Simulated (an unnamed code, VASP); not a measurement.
Si: VASP beside the unnamed code

```
Si
1.0
     5.43285    0.00000    0.00000
     0.00000    2.71643   -2.71643
     1.35821    8.14928    8.14928
Si
12
Cartesian
  2.7164 2.0372 2.0372
  0.0000 4.7536 2.0372
  2.7164 4.7536 4.7536
  0.0000 7.4700 4.7536
  2.7164 7.4700 7.4700
  0.0000 2.0372 -0.6792
  4.0746 3.3954 3.3954
  1.3582 6.1118 3.3954
  4.0746 6.1118 6.1118
  1.3582 8.8283 6.1118
  4.0746 0.6790 0.6790
  1.3582 3.3954 0.6790
```

Alike in both runs: task single point; functional PBEsol; k mesh 6 × 9 × 3; occupations gaussian, width 0.05 eV; no spin polarisation.

|  | VASP | unnamed code |
| --- | --- | --- |
| version | VASP 6.6.1 | unnamed code |
| potentials or method | VASP PAW PBE potentials, release 64 (Si), cutoff 520 eV | scalar-relativistic, plane waves, PAW |
| valence electrons in the cell | 48 | 48 |

VASP gave:

- gap on the k mesh at the Fermi level (eV): none
- pressure (GPa): 3.4
- traceless stress, the component that is largest in VASP (GPa): 4.50
- rms of the force components (eV/Å): 1.984

Task: Estimate the unnamed code's values.

Result: gap on the k mesh at the Fermi level (eV): none; pressure (GPa): 3.3; traceless stress, the component that is largest in VASP (GPa): 4.52; rms of the force components (eV/Å): 1.990.

VASP's potentials were made for PBE, not for PBEsol, and the unnamed code warns of the same on its side. Atom by atom the forces differ by 0.007 eV/Å (rms over components). A gap of «none» marks a metal or a gap that the smearing closes. With one functional, cell and mesh, what is left measures potentials, basis and numerics.

Run times:

|  | VASP | unnamed code |
| --- | --- | --- |
| wall time | not given | 33 s |
| run on | 1 core | 2 threads |
| processor | Intel Xeon 6975P-C (Granite Rapids) | Arm Neoverse N1 |
| launch command | `mpirun -np 1 vasp_std > vasp.out` | `dft run input.yaml --threads 2 --pin off --max-ram 4096MiB --backend cpu --events-out ev --progress --plain --runs-dir out` |

Each time is that of a single run on a host shared with other jobs, which can slow it. A time includes anything else that the run computed. The unnamed code was a development build.
